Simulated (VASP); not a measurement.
# AlRu: relaxation of the cell

AlRu, Pm-3m (no. 221), 2 atoms in the cell. PBE; PAW potentials Ru_pv, Al (PBE set).

## Input

INCAR.step1:
```
SYSTEM = AlRu
ALGO     = Normal         ! electronic algorithm
EDIFF    = 1E-8           ! SCF threshold, eV
EDIFFG   = -0.005         ! ionic threshold
ENCUT    = 430            ! plane-wave cutoff, eV
GGA      = PE             ! functional
IBRION   = 2              ! ionic algorithm
ISIF     = 3              ! what is computed and relaxed
ISMEAR   = 1              ! smearing method
KPAR     = 2            
LASPH    = .True.         ! aspherical terms in the spheres
LCHARG   = .False.        ! write CHGCAR
LREAL    = .False.        ! projectors in reciprocal space
LWAVE    = .False.        ! write WAVECAR
NELM     = 120            ! most SCF steps
NSW      = 60             ! ionic steps
PREC     = Accurate       ! precision mode
SIGMA    = 0.2            ! smearing width, eV
```

INCAR.step2, as INCAR.step1 but for:
```
- EDIFFG = -0.005
- IBRION = 2
+ EDIFFG = -0.001
+ IBRION = 1
```

KPOINTS:
```
k-points
0
Gamma
  14 14 14
```

POSCAR.step1:
```
AlRu
1.0
    2.9916000000      0.0000000000      0.0000000000
    0.0000000000      2.9916000000      0.0000000000
    0.0000000000      0.0000000000      2.9916000000
Ru Al
1 1
Direct
    0.5000000000      0.5000000000      0.5000000000
    0.0000000000      0.0000000000      0.0000000000
```

Commands (each step's output is kept before the next begins):
```
cat potpaw_PBE.64/Ru_pv/POTCAR potpaw_PBE.64/Al/POTCAR > POTCAR
cp INCAR.step1 INCAR
cp POSCAR.step1 POSCAR
mpirun -np 2 vasp_std > vasp.out
cp CONTCAR POSCAR
cp INCAR.step2 INCAR
mpirun -np 2 vasp_std > vasp.out
```

## Result

- Volume (A^3): 27.077
- Pressure left (GPa): 0.00
- Ionic steps: 6
- SCF steps in all: 62

Ionic steps (each pass sets up its plane waves anew for its first cell):

| Pass | Step | Energy (eV) | Volume (A^3/atom) | Pressure (GPa) | SCF steps |
|---|---|---|---|---|---|
| 1 | 1 | -14.25045 | 13.3869 | 2.36 | 13 |
| 1 | 2 | -14.24744 | 13.7730 | -3.45 | 11 |
| 1 | 3 | -14.25262 | 13.5369 | -0.00 | 11 |
| 2 | 4 | -14.25313 | 13.5369 | 0.03 | 13 |
| 2 | 5 | -14.25313 | 13.5410 | -0.04 | 7 |
| 2 | 6 | -14.25313 | 13.5385 | -0.00 | 7 |

The volume after each pass is 13.5368, 13.5385 A^3/atom.

VASP 6.6.1 took 39 s on 2 cores (Intel Xeon 6975P-C (Granite Rapids)), a shared host.
